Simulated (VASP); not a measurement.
## TaC: pressure against volume, fitted and tested on a withheld row

The database entry behind the starting cell differs from later determinations by our own check (0.1 to 0.3 % short, probably kX units), so it need not match the best structure at ambient conditions.

System: TaC, 1 Ta and 1 C in the cell, space group Fm-3m. From the study “TaC: structure and properties in VASP”.

Method: LDA; plane waves and PAW (Ta_pv, C) (VASP 6.6.1). Settings shared by all rows: PAW datasets (Ta_pv, C), PAW release LDA 64, 8×8×8 k-mesh, ENCUT 520 eV, ISMEAR 0, SIGMA 0.05 eV. Spin-orbit coupling is left out, and with elements this heavy it would split and shift bands near the Fermi level. The k-sampling is coarse for a metal, so the Fermi level, pressures and the shape of the cell carry errors. With an odd electron count and no spin the cell is a metal by construction. Modes at Γ alone can't show that the crystal is stable at other wave vectors. No search among competing phases was made, and a listed structure need not be the one stable at ambient conditions. All values are for a static lattice at zero temperature.

Each row is one run; the cell is scaled evenly and the fractional positions agree within 0.0002.

Results; the value marked ? is withheld:

```tsv
volume (Å³/atom)	pressure (GPa)
10.157	25.27
10.373	15.96
10.589	?
10.805	0.02
11.021	-6.79
11.237	-12.92
11.453	-18.44
```

Q: Choose a law, fit it, and give the withheld pressure (volume = 10.589 Å³/atom).

**Law.** The bulk modulus is B = −dP/d ln V, and it changes with volume, so the pressure is fitted as a parabola in u = ln(V/10.805). In symbols, P = c0 + c1 u + c2 u², with pressure in GPa.

**Fit.** Least squares on 6 rows gives c0 = 0.028602, c1 = -360.745 and c2 = 757.761.

```tsv
volume (Å³/atom)	u	computed	fit	computed − fit
10.157	-0.061846	25.27	25.238	0.032
10.373	-0.040803	15.96	16.010	-0.050
10.805	0	0.02	0.029	-0.009
11.021	0.019794	-6.79	-6.815	0.025
11.237	0.039203	-12.92	-12.949	0.029
11.453	0.058243	-18.44	-18.412	-0.028
```

At V = 10.805, where u = 0, the slope gives B = −dP/d ln V = 361 GPa. The fit crosses zero pressure at u = 7.9e-5, V = 10.81 Å³/atom.

**Prediction.** At volume = 10.589 Å³/atom, u = -0.020193, so the law predicts 7.622 GPa. The computed value is 7.58 GPa, 0.042 below the prediction (0.6 % of it). The row lies between fitted rows, so this is an interpolation. The miss is 1.4 times the rms residual of the fit, 0.031.

Measured cost of this study's runs, whether or not they are used above (VASP, SCF, LDA, TaC, 2 atoms, k-mesh 8×8×8, cutoff 520 eV): 7 runs, 5.2 to 5.6 s each, on 2 MPI ranks of AMD EPYC 7R43 (Zen 3), shared host.

[Lines on the potential files, build, host, timing and source positions are cut from VASP's logs without a mark.]

[Logs are printed without paths, hosts, clocks, repeated set-up lines and the standing remarks that a program may print on its own settings, such as how far it seeks lower states.]

[Hosts, paths, dates, database ids (printed as entryN), source tags and the programs' standing remarks are cut or masked in the printed files.]

[A measured line is paired with the nearest computed mode of its activity, which favours agreement.]

[In band tables of VASP the shares of atoms and orbitals are scaled to a sum of 1 inside the atoms' spheres.]
